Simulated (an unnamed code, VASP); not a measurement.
# Y in two plane-wave programs

Aim: how closely do two programs agree when they are given the same cell, functional and k mesh? The cell is taken from a series of runs on this material, whose earlier steps may have relaxed, scaled, displaced or heated it; both programs get it as it stands.

Calculated with the unnamed code; plane waves, with VASP 6.6.1 beside it; PBEsol.

## (1) Set-up

Symmetry: P6_3/mmc, No. 194, hexagonal system. The conventional cell has a = 3.563 Å, b = 3.563 Å, c = 5.614 Å, α = 90.00°, β = 90.00°, γ = 120.00°. Y has 12 Y at 3.48 to 3.56 Å nearest.

Coordinates:

```cif
data_structure
_symmetry_space_group_name_H-M 'P6_3/mmc'
_symmetry_Int_Tables_number 194
_cell_length_a 3.5625
_cell_length_b 3.5625
_cell_length_c 5.6144
_cell_angle_alpha 90.000
_cell_angle_beta 90.000
_cell_angle_gamma 120.000
_cell_volume 61.71
loop_
_atom_site_label
_atom_site_type_symbol
_atom_site_symmetry_multiplicity
_atom_site_Wyckoff_symbol
_atom_site_fract_x
_atom_site_fract_y
_atom_site_fract_z
_atom_site_occupancy
Y1 Y 2 c 0.33333 0.66667 0.25000 1
```

## (2) the unnamed code: zone-centre phonons, PBEsol, pair 1

The unnamed code runs on its PAW soft_1 files.

Second derivatives magnify differences that forces hide, and they need a tight electronic threshold.

Input file input.yaml:

```yaml
crystal:
  lattice:
    - [3.5625158723, 0.0, 0.0]
    - [-1.7812579362, 3.0852292468, 0.0]
    - [0.0, 0.0, 5.6144362483]
  atoms:
    - { symbol: "Y", position: [0.3333333333, 0.6666666667, 0.25] }
    - { symbol: "Y", position: [0.6666666667, 0.3333333333, 0.75] }
kpoints:
  mp_grid: { grid: [15, 15, 8] }
hamiltonian:
  xc: pbesol
  pseudopotentials: { kind: paw, paw: { folder: soft_1 }, xc_functional: pbe }
scf:
  occupations: { method: methfessel_paxton, width: 0.2 }
output:
  eigenvalues: true
phonons:
  method: dfpt
```

The run is started by

```bash
$ dft run input.yaml --threads 4 --pin off --max-ram 10240MiB --backend cpu --events-out ev --progress --plain --runs-dir out
```

Numbers of over 12 decimals in the logs are rounded to 6 here.

Log:

```text
zone centre: on kpoints.mp_grid the ground state, and the responses unless they are solved on pairs of k-points, stand on 320 of the mesh's 1800 k-points, reduced under 4 symmetry operations, with k and −k counted as one. Each operation leaves every solved displacement unchanged or reverses it
Engine: dft, x86_64-unknown-linux-gnu
Pseudopotentials: kind: paw
Pseudopotential: Y, paw, valence charge 11, recommended cutoff 420 eV (normal), soft_1/Y.paw
Functional definition: PBEsol
  exchange = pbesol_x
  correlation = pbesol_c
Crystal: 2 atoms, lattice volume = 61.709 Å³
Basis set: ecut = 420 eV, 1201 PW (Γ), exchange–correlation on 48×48×80 points (8 copies of the dense FFT grid, shifted against one another)
Bands: 15, of which v1, the nominal top of the filled ones, is band 11 counted from 1 (10 counted from 0)
Symmetry: 24 space group operations
k-points: 320 of 1800 (irreducible under 4 space group operations, time reversal used)
Non-local potential: Y, projectors of the file, l = 0: 3, l = 1: 2, l = 2: 2, l = 3: 1
PAW form: soft (Blöchl's): semilocal exchange-correlation on the pseudo side does not see the compensation charge
PAW frozen core: Y, regenerated for the run's functional, and the local potential with it (the file was generated under x = pbe(κ = 0.804, μ = 0.219515), c = pbe(β = 0.066725))
PAW one-centre angular grid: Y, 590 points (default); XC on 64 Gauss nodes
Initial density: superposition of atomic densities (chi_scale 0.1, normalization cell)
Initial wavefunctions: pseudopotential atomic-orbital guess
Functional: x = pbesol(κ = 0.804, μ = 0.123457), c = pbesol(β = 0.046)
SCF iter   1: F=—  HF=-7590.247277 eV  |F-HF|=—  |Δ(HF+E_count)|=         —  Δρ=1.39e-2  dr2=1.84e-1  ethr=3.10e-3  ⟨swp⟩=4.4  Hψ=20351  notcnv=0
preconditioner: auto → Kerker (q_TF=auto, 2.297 Å⁻¹)  [metal: Δε(μ)=0.011 eV  Ē_g=2.679 eV  σ=0.200 eV  W_gap=0.05  n_scr=10 (ndim 8)  ℏωp=11.6 eV  f_vac=0.000  D(μ)=3.88/eV (n_scr^D=36)]
SCF iter   2: F=—  HF=-7590.207342 eV  |F-HF|=—  |Δ(HF+E_count)|=   3.99e-2  S|Δr|=    0.00e0  Δρ=8.69e-3  dr2=7.25e-2  ethr=8.38e-4  ⟨swp⟩=1.0  Hψ=7360  notcnv=0
SCF iter   3: F=—  HF=-7590.183433 eV  |F-HF|=—  |Δ(HF+E_count)|=   2.39e-2  S|Δr|=    0.00e0  Δρ=1.40e-3  dr2=1.17e-3  ethr=3.29e-4  ⟨swp⟩=2.9  Hψ=8463  notcnv=0
SCF iter   4: F=—  HF=-7590.183358 eV  |F-HF|=—  |Δ(HF+E_count)|=   7.49e-5  S|Δr|=    0.00e0  Δρ=1.99e-4  dr2=2.08e-5  ethr=5.30e-6  ⟨swp⟩=1.9  Hψ=5603  notcnv=0
SCF iter   5: F=—  HF=-7590.183355 eV  |F-HF|=—  |Δ(HF+E_count)|=   2.69e-6  S|Δr|=    0.00e0  Δρ=4.78e-5  dr2=8.98e-7  ethr=9.44e-8  ⟨swp⟩=2.0  Hψ=8364  notcnv=0
SCF iter   6: F=—  HF=-7590.183355 eV  |F-HF|=—  |Δ(HF+E_count)|=   1.33e-7  S|Δr|=    0.00e0  Δρ=7.65e-6  dr2=2.81e-8  ethr=4.08e-9  ⟨swp⟩=1.0  Hψ=4808  notcnv=0
SCF iter   7: F=—  HF=-7590.183355 eV  |F-HF|=—  |Δ(HF+E_count)|=   4.78e-9  S|Δr|=    0.00e0  Δρ=1.45e-6  dr2=9.59e-10  ethr=1.28e-10  ⟨swp⟩=2.2  Hψ=7684  notcnv=0
SCF iter   8: F=-7590.183355 eV  HF=-7590.183355 eV  |F-HF|=1.82e-12  |Δ(HF+E_count)|=  1.47e-10  S|Δr|=    0.00e0  Δρ=1.24e-7  dr2=7.30e-12  ethr=1.00e-12  ⟨swp⟩=4.7  Hψ=22755  notcnv=0
SCF 1 converged in 8 iterations: F = -7590.183355 eV  dr2 = 7.30e-12
  greatest PAW one-centre occupation: 0.993 electrons in one spin orbital (limit 2), on the Y atom at site 1 (counted from 0), in its partial waves of l = 0
DFPT response loops at Γ: preconditioner auto → Kerker (q_TF=auto, 2.297 Å⁻¹) (partly filled bands, converged f_vac=0.000); β = 1.00, the filter's whole step (`scf.mixing.beta` (0.50) is not read by the response loops under this deck's `scf.mixing.preconditioner`; to damp them name `kerker` or `kerker_dos`, under which they read `scf.mixing.beta`, and type it under 1.00, their step now; both keys bind the ground state too); Broyden in place of MSR1
SCF converged after 8 iterations
Stability not checked: this state was not tested for a lower state beside it, because cold or Methfessel-Paxton smearing, or corrected tetrahedra, fill the levels in a way that the test cannot read (fill_not_monotonic; see scf.lower_state_search)
Free energy (F): -7590.183355 eV
Harris-Foulkes:  -7590.183355 eV  (|F-HF|=1.82e-12)
Internal energy: -7590.180266 eV  (E = F + TS)
E sigma→0 (E₀):  -7590.182583 eV
Entropy (-TS):   -0.003089 eV (-1.544 meV/atom)
Fermi energy:    9.987840 eV
--- Per-component energies (eV) ---
  E_band       = -225.957882
  E_kinetic    = 632.180161
  E_local      = -1161.251228  (includes V_loc(G=0)·N_el)
  E_nonlocal   = 57.383694
  E_hartree    = 367.142817
  E_xc         = -354.067489
  E_vxc        = -409.301392  (∫ρ·V_xc dr)
  E_paw        = -5527.739078  (= ΣΔE_a)
  E_vpaw       = -79.254815  (= ΣTr[D̂ρ^β])
  E_aug_tail   = 0.000046  (compensation charges beyond the density's cutoff)
  E_ewald      = -1604.126737
  E_core_change = 0.297547  (= ΣΔE_core)
  E_smearing   = -0.003089  (= −TS)
  E_closure    = -0.000000  (closes the sum)
  Σ components = -7590.183355   (vs F -7590.183355, Δ=0.00e0)
--- Band table (eV; the first three rows and the last of 320) ---
  k-point 0: bands = [... 7 lower, -12.0818, 5.2312, 8.0235, 11.0502, 11.7851, 11.7851, 12.0709, 12.4321]
  k-point 1: bands = [... 7 lower, -12.1117, 5.3401, 7.9647, 10.9335, 11.7241, 11.7241, 11.9648, 12.3384]
  k-point 2: bands = [... 7 lower, -12.1347, 5.6552, 7.7429, 10.7418, 11.6364, 11.6364, 11.6784, 12.1203]
  k-point 319: bands = [... 7 lower, -12.2208, 8.6014, 8.6014, 10.1408, 10.1408, 10.7640, 10.7640, 12.6088]
--- Phonons (Γ-DFPT): 2 representative perturbations + reference, on 320 of 1800 k-points (Σ response iterations 6) ---
  k mesh reduced under 4 symmetry operations, with k and −k counted as one. Each operation leaves every solved displacement unchanged or reverses it
  ASR residual: 3.743e-5 → 0.000e0 eV/Å²; symmetrization residual: 1.449e-10 eV/Å²
  ASR residual per site (eV/Å²): 3.74e-5 3.74e-5
  Γ frequencies (cm⁻¹): 0.00 0.00 0.00 87.13 87.13 148.93
  non-analytic LO–TO correction: not included (Born effective charges unavailable; polar crystals: no LO–TO splitting at Γ)
```

It took 57 s on 4 threads of Intel Xeon at 2.50GHz (Skylake/Cascade Lake), shared host; peak memory 1.1 GiB.

## (3) VASP: zone-centre phonons, PBEsol, pair 1

The same cell, functional, mesh and smearing now go to VASP, with its own data sets.

Lines of VASP's logs that name or quote its potential files are left out.

Input file INCAR:

```
SYSTEM = Y
PREC = Accurate
ENCUT = 500
EDIFF = 1E-08
NELM = 120
ISMEAR = 1
SIGMA = 0.2
LREAL = .FALSE.
ALGO = Normal
GGA = PS
NBANDS = 17
LASPH = .TRUE.
LORBIT = 11
LWAVE = .FALSE.
LCHARG = .FALSE.
ISIF = 2
IBRION = 8
GGA_COMPAT = .FALSE.
KPAR = 2
```

Input file POSCAR:

```
Y
1.0
    3.5625158723      0.0000000000      0.0000000000
   -1.7812579362      3.0852292468      0.0000000000
    0.0000000000      0.0000000000      5.6144362483
Y
2
Direct
    0.3333333334      0.6666666668      0.2500000000
    0.6666666668      0.3333333334      0.7500000000
```

Input file KPOINTS:

```
Automatic mesh
0
Gamma
15 15 8
0 0 0
```

The projector-augmented-wave data sets are Y_sv (PBE family, release 64).

The run is started by

```bash
$ mpirun -np 2 vasp_std
```

Log:

```text
[banner, memory and clock lines left out]
running    2 mpi-ranks, on    1 nodes
 distrk:  each k-point on    1 cores,    2 groups
 distr:  one band on    1 cores,    1 groups

 POSCAR found type information on POSCAR Y
 POSCAR found :  1 types and       2 ions
|                                                                             |
|               ----> ADVICE to this user running VASP <----                  |
|                                                                             |
|     You enforced a specific xc type in the INCAR file but a different       |
|     [... a line on the potential file left out ...]
|     I HOPE YOU KNOW WHAT YOU ARE DOING!                                     |
|                                                                             |

 LDA part: xc-table for (Slater+PW92), standard interpolation
 POSCAR, INCAR and KPOINTS ok, starting setup
 FFT: planning ... GRIDC
 FFT: planning ... GRID_SOFT
 FFT: planning ... GRID
 WAVECAR not read
 entering main loop
       N       E                     dE             d eps       ncg     rms          rms(c)
DAV:   1     0.866638054908E+02    0.86664E+02   -0.11279E+04  4590   0.120E+03
DAV:   2    -0.699501215870E+01   -0.93659E+02   -0.92287E+02  5828   0.264E+02
DAV:   3    -0.138924242012E+02   -0.68974E+01   -0.68416E+01  8204   0.440E+01
DAV:   4    -0.140559503281E+02   -0.16353E+00   -0.16340E+00  5472   0.712E+00
DAV:   5    -0.140599104208E+02   -0.39601E-02   -0.39598E-02  6855   0.812E-01    0.344E+01
DAV:   6    -0.137067616550E+02    0.35315E+00   -0.44300E-01  4934   0.427E+00    0.212E+01
DAV:   7    -0.136497705655E+02    0.56991E-01   -0.86336E-01  6265   0.541E+00    0.179E+00
DAV:   8    -0.136369911660E+02    0.12779E-01   -0.14709E-01  5773   0.235E+00    0.664E-01
DAV:   9    -0.136366395123E+02    0.35165E-03   -0.45300E-03  6517   0.439E-01    0.259E-01
DAV:  10    -0.136366626843E+02   -0.23172E-04   -0.94937E-04  5513   0.275E-01    0.122E-01
DAV:  11    -0.136366594564E+02    0.32279E-05   -0.56561E-05  6965   0.607E-02    0.601E-02
DAV:  12    -0.136366554515E+02    0.40049E-05   -0.99199E-06  5394   0.252E-02    0.213E-02
DAV:  13    -0.136366561753E+02   -0.72376E-06   -0.24585E-06  5279   0.148E-02    0.181E-03
DAV:  14    -0.136366562631E+02   -0.87804E-07   -0.15535E-07  7591   0.181E-03    0.105E-03
DAV:  15    -0.136366561801E+02    0.82970E-07   -0.13914E-08  4035   0.114E-03    0.121E-03
DAV:  16    -0.136366561882E+02   -0.80822E-08   -0.16750E-09  3117   0.327E-04
   1 F= -.13636656E+02 E0= -.13635641E+02  d E =-.304414E-02
 Linear response reoptimize wavefunctions to high precision
DAV:   1    -0.136366561799E+02    0.82841E-08   -0.31679E-10  3180   0.139E-04
DAV:   2    -0.136366561799E+02    0.77307E-11   -0.69682E-11  3028   0.586E-05
 Linear response DOF=           2
 Linear response progress:
  Degree of freedom:   1/  2
       N       E                     dE             d eps       ncg     rms          rms(c)
RMM:   1    -0.268561632789E+00   -0.26856E+00    0.40423E+00 22620   0.108E+01
RMM:   2    -0.255415358413E+00    0.13146E-01   -0.19358E-01 33129   0.201E+00    0.170E-01
RMM:   3    -0.256883754050E+00   -0.14684E-02   -0.15390E-02 38994   0.611E-01    0.822E-02
RMM:   4    -0.257265366958E+00   -0.38161E-03   -0.25880E-03 45452   0.220E-01    0.292E-02
RMM:   5    -0.257316050742E+00   -0.50684E-04   -0.47610E-04 47564   0.943E-02    0.182E-02
RMM:   6    -0.257220663896E+00    0.95387E-04   -0.10184E-04 48220   0.363E-02    0.565E-03
RMM:   7    -0.257169626211E+00    0.51038E-04   -0.92856E-05 48567   0.188E-02    0.204E-03
RMM:   8    -0.257159363961E+00    0.10262E-04   -0.96350E-05 48868   0.102E-02    0.162E-03
RMM:   9    -0.257143217672E+00    0.16146E-04   -0.60086E-05 48659   0.667E-03    0.646E-04
RMM:  10    -0.257144299087E+00   -0.10814E-05   -0.44246E-05 49068   0.453E-03    0.612E-04
RMM:  11    -0.257141014296E+00    0.32848E-05   -0.24575E-05 48779   0.342E-03    0.188E-04
RMM:  12    -0.257141317705E+00   -0.30341E-06   -0.15112E-05 49683   0.271E-03    0.271E-04
RMM:  13    -0.257140360308E+00    0.95740E-06   -0.89353E-06 48456   0.228E-03    0.891E-05
RMM:  14    -0.257139929314E+00    0.43099E-06   -0.59769E-06 48951   0.196E-03    0.776E-05
RMM:  15    -0.257139434348E+00    0.49497E-06   -0.36596E-06 48444   0.172E-03    0.400E-05
RMM:  16    -0.257138604884E+00    0.82946E-06   -0.24508E-06 47742   0.154E-03    0.827E-05
RMM:  17    -0.257139044991E+00   -0.44011E-06   -0.15871E-06 47771   0.139E-03    0.748E-05
RMM:  18    -0.257139535416E+00   -0.49043E-06   -0.10065E-06 48143   0.127E-03    0.201E-04
RMM:  19    -0.257139236047E+00    0.29937E-06   -0.64160E-07 47818   0.117E-03    0.189E-04
RMM:  20    -0.257139189662E+00    0.46386E-07   -0.38123E-07 48679   0.108E-03    0.213E-04
RMM:  21    -0.257139218813E+00   -0.29151E-07   -0.22336E-07 47320   0.100E-03    0.243E-04
RMM:  22    -0.257138961001E+00    0.25781E-06   -0.85730E-08 46443   0.945E-04    0.219E-04
 first order change of Fermi-energy   0.28731E-04
 force on displaced ion       1 direction 1 :  -1.244  -0.000   0.000
 Linear response progress:
  Degree of freedom:   2/  2
       N       E                     dE             d eps       ncg     rms          rms(c)
RMM:   1    -0.314085255257E+00   -0.31409E+00    0.42062E+00  7648   0.108E+01
RMM:   2    -0.304850253834E+00    0.92350E-02   -0.19773E-01 11354   0.197E+00    0.362E-01
RMM:   3    -0.307269107032E+00   -0.24189E-02   -0.13918E-02 12562   0.587E-01    0.166E-01
RMM:   4    -0.307942395052E+00   -0.67329E-03   -0.22471E-03 14727   0.229E-01    0.260E-02
RMM:   5    -0.307851183815E+00    0.91211E-04   -0.42151E-04 15328   0.947E-02    0.222E-02
RMM:   6    -0.307751790444E+00    0.99393E-04   -0.95812E-05 16013   0.426E-02    0.847E-03
RMM:   7    -0.307567961385E+00    0.18383E-03   -0.27190E-05 15670   0.185E-02    0.596E-03
RMM:   8    -0.307548984758E+00    0.18977E-04   -0.14133E-05 15933   0.990E-03    0.128E-03
RMM:   9    -0.307538572331E+00    0.10412E-04   -0.61004E-06 16336   0.564E-03    0.601E-04
RMM:  10    -0.307528714069E+00    0.98583E-05    0.65614E-06 16245   0.369E-03    0.297E-04
RMM:  11    -0.307531534270E+00   -0.28202E-05    0.12644E-05 16344   0.266E-03    0.196E-04
RMM:  12    -0.307531589551E+00   -0.55282E-07    0.13809E-05 16418   0.209E-03    0.287E-04
RMM:  13    -0.307533441133E+00   -0.18516E-05    0.13456E-05 16136   0.176E-03    0.496E-04
RMM:  14    -0.307531246403E+00    0.21947E-05    0.11982E-05 15614   0.155E-03    0.293E-04
[...]
RMM:  25    -0.307526797920E+00   -0.45965E-06    0.19512E-06 15975   0.728E-04    0.737E-06
RMM:  26    -0.307526875664E+00   -0.77744E-07    0.16177E-06 16323   0.703E-04    0.197E-05
RMM:  27    -0.307526893748E+00   -0.18084E-07    0.15157E-06 16062   0.686E-04    0.277E-05
RMM:  28    -0.307526892397E+00    0.13510E-08    0.12819E-06 15685   0.671E-04    0.329E-05
RMM:  29    -0.307526909389E+00   -0.16992E-07    0.10738E-06 15800   0.660E-04    0.413E-05
RMM:  30    -0.307526895280E+00    0.14109E-07    0.96375E-07 15470   0.650E-04    0.438E-05
RMM:  31    -0.307526854007E+00    0.41273E-07    0.90908E-07 16093   0.642E-04    0.423E-05
RMM:  32    -0.307526844440E+00    0.95667E-08    0.79996E-07 15727   0.634E-04    0.445E-05
 first order change of Fermi-energy   0.41074E-04
 force on displaced ion       1 direction 3 :  -0.000  -0.000  -3.604
 Linear response finished
```

From OUTCAR (step 3):

```text
ion  position               nearest neighbor table
   1  0.333  0.667  0.250-   2 3.48   2 3.48   2 3.48   2 3.48   2 3.48   2 3.48
   2  0.667  0.333  0.750-   1 3.48   1 3.48   1 3.48   1 3.48   1 3.48   1 3.48

  LATTYP: Found a hexagonal cell.
 ALAT       =     3.5625158723
 C/A-ratio  =     1.5759750832

 Subroutine GETGRP returns: Found 24 space group operations
 (whereof 12 operations were pure point group operations)

The static configuration has the point symmetry D_3d.
 The point group associated with its full space group is D_6h.

 Found    135 irreducible k-points:

   k-points           NKPTS =    135   k-points in BZ     NKDIM =    135   number of bands    NBANDS=     17

   dimension x,y,z NGX =    28 NGY =   28 NGZ =   42
   dimension x,y,z NGXF=    56 NGYF=   56 NGZF=   84

   ENCUT  =  500.0 eV  36.75 Ry    6.06 a.u.   6.50  6.50 10.24*2*pi/ulx,y,z

   NELECT =      22.0000    total number of electrons

 k-points in reciprocal lattice and weights: Automatic mesh
   0.00000000  0.00000000  0.00000000       0.001
   0.06666667  0.00000000  0.00000000       0.003
   0.13333333 -0.00000000  0.00000000       0.003
   0.20000000  0.00000000  0.00000000       0.003
   0.26666667 -0.00000000  0.00000000       0.003
   0.33333333  0.00000000  0.00000000       0.003
   0.40000000  0.00000000  0.00000000       0.003
   0.46666667  0.00000000  0.00000000       0.003
   0.06666667  0.06666667  0.00000000       0.003
[...]
0.33333333  0.26666667  0.50000000       0.007
   0.33333333  0.33333333  0.50000000       0.001

 average (electrostatic) potential at core
       1 -37.0786       2 -37.0786

  Total        0.2874470      0.2874470     -0.0528600     -0.0000000      0.0000000      0.0000000
  in kB        7.4630766      7.4630766     -1.3724216     -0.0000000      0.0000000      0.0000000
  external PRESSURE =       4.5179106 kB  Pullay stress =       0.0000000 kB

  energy-cutoff  :      500.00
  volume of cell :       61.71
      direct lattice vectors                 reciprocal lattice vectors
     3.562515872  0.000000000  0.000000000     0.280700504  0.162062511  0.000000000
    -1.781257936  3.085229247  0.000000000     0.000000000  0.324125023  0.000000000
     0.000000000  0.000000000  5.614436248     0.000000000  0.000000000  0.178112273

 POSITION                                       TOTAL-FORCE (eV/Angst)
 -----------------------------------------------------------------------------------
     -0.00000      2.05682      1.40361        -0.000000      0.000000      0.000000
      1.78126      1.02841      4.21083         0.000000     -0.000000      0.000000
 -----------------------------------------------------------------------------------
    total drift:                               -0.000000     -0.000000     -0.000000

 Eigenvectors and eigenvalues of the dynamical matrix
 ----------------------------------------------------

   1 f  =    4.451215 THz    27.967806 2PiTHz  148.476536 cm-1    18.408736 meV
             X         Y         Z           dx          dy          dz
     -0.000000  2.056819  1.403609    -0.000000    0.000000    0.707107
      1.781258  1.028410  4.210827     0.000000   -0.000000   -0.707107

   2 f  =    2.615401 THz    16.433049 2PiTHz   87.240385 cm-1    10.816424 meV
             X         Y         Z           dx          dy          dz
     -0.000000  2.056819  1.403609     0.485209   -0.514366   -0.000000
      1.781258  1.028410  4.210827    -0.485209    0.514366   -0.000000

   3 f  =    2.615401 THz    16.433049 2PiTHz   87.240385 cm-1    10.816424 meV
             X         Y         Z           dx          dy          dz
     -0.000000  2.056819  1.403609     0.514366    0.485209    0.000000
      1.781258  1.028410  4.210827    -0.514366   -0.485209    0.000000

   4 f/i=    0.000000 THz     0.000000 2PiTHz    0.000000 cm-1     0.000000 meV
             X         Y         Z           dx          dy          dz
     -0.000000  2.056819  1.403609    -0.481994   -0.514060    0.058518
      1.781258  1.028410  4.210827    -0.481994   -0.514060    0.058518

   5 f/i=    0.000000 THz     0.000000 2PiTHz    0.000001 cm-1     0.000000 meV
             X         Y         Z           dx          dy          dz
     -0.000000  2.056819  1.403609    -0.517173    0.476449   -0.074358
      1.781258  1.028410  4.210827    -0.517173    0.476449   -0.074358

   6 f/i=    0.000000 THz     0.000000 2PiTHz    0.000002 cm-1     0.000000 meV
             X         Y         Z           dx          dy          dz
     -0.000000  2.056819  1.403609    -0.014628    0.093485    0.700747
      1.781258  1.028410  4.210827    -0.014628    0.093485    0.700747

 ELASTIC MODULI CONTR FROM IONIC RELAXATION (kBar)
 Direction    XX          YY          ZZ          XY          YZ          ZX
 --------------------------------------------------------------------------------
 XX         -38.5954     38.5954      0.0000      0.0000      0.0000      0.0000
 YY          38.5954    -38.5954     -0.0000      0.0000      0.0000      0.0000
 ZZ           0.0000     -0.0000     -0.0000      0.0000      0.0000      0.0000
 XY           0.0000      0.0000      0.0000    -38.5954      0.0000      0.0000
 YZ           0.0000      0.0000      0.0000      0.0000      0.0000      0.0000
 ZX           0.0000      0.0000      0.0000      0.0000      0.0000      0.0000
 --------------------------------------------------------------------------------
```

(Continued in part 2 of 2.)

[Lines on the potential files, build, host, timing and source positions are cut from VASP's logs without a mark.]

[Logs are printed without paths, hosts, clocks, repeated set-up lines and the standing remarks that a program may print on its own settings, such as how far it seeks lower states.]

[Hosts, paths, dates, database ids (printed as entryN), source tags and the programs' standing remarks are cut or masked in the printed files.]

[VASP runs that did not converge can be left out without a line of their own.]
